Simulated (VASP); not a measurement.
# CuF2: single point with PBEsol+D4

Crystal: CuF2.

```
Cu F
1.0
    -1.83476    1.83476    5.86578
     1.83476   -1.83476    5.86578
     1.83476    1.83476   -5.86578
Cu F
1 2
Direct
  0.00000 0.00000 0.00000
  0.50000 0.00000 0.50000
  0.00000 0.50000 0.50000
```

```
Program             : VASP 6.6.1
Task                : single point
Functional          : PBEsol
Dispersion          : D4
Potentials or basis : VASP PAW PBE potentials, release 64 (Cu, F)
Cutoff              : 520 eV
k mesh              : 11 × 11 × 11
Occupations         : gaussian, width 0.1 eV
Spin                : no spin polarisation
```

```yaml
Pressure: 1.2 GPa
Band_gap_on_the_k_mesh: zero (an odd number of electrons rules out a gap without spin polarisation)
Dispersion_energy_per_atom: -0.040 eV
```

Stress tensor (GPa, compression positive):
```
 1.98  0.00  0.00
 0.00  1.98  0.00
 0.00  0.00 -0.42
```

Levels at points of the mesh, in eV from the Fermi level:
```tsv
k point	band 9	band 10	band 11	band 12	band 13	band 14	band 15	band 16	band 17	band 18
(0.00, 0.00, 0.00)	-2.12	-1.71	-1.71	-1.55	-1.52	3.70	7.65	8.36	12.56	14.76
```

Wall time 6.2 min on 1 thread of Oxide Virtual Turin-like Processor, on a shared host, peak memory 0.4 GiB.

Caveat: the PAW data sets were made with another functional, which shifts forces and pressure a little; an odd number of electrons without spin polarisation forces a metal; a magnetic or distorted state may lie lower. With open d or f shells a metallic result of PBEsol can be an artefact of self-interaction; +U or a hybrid may open a gap.
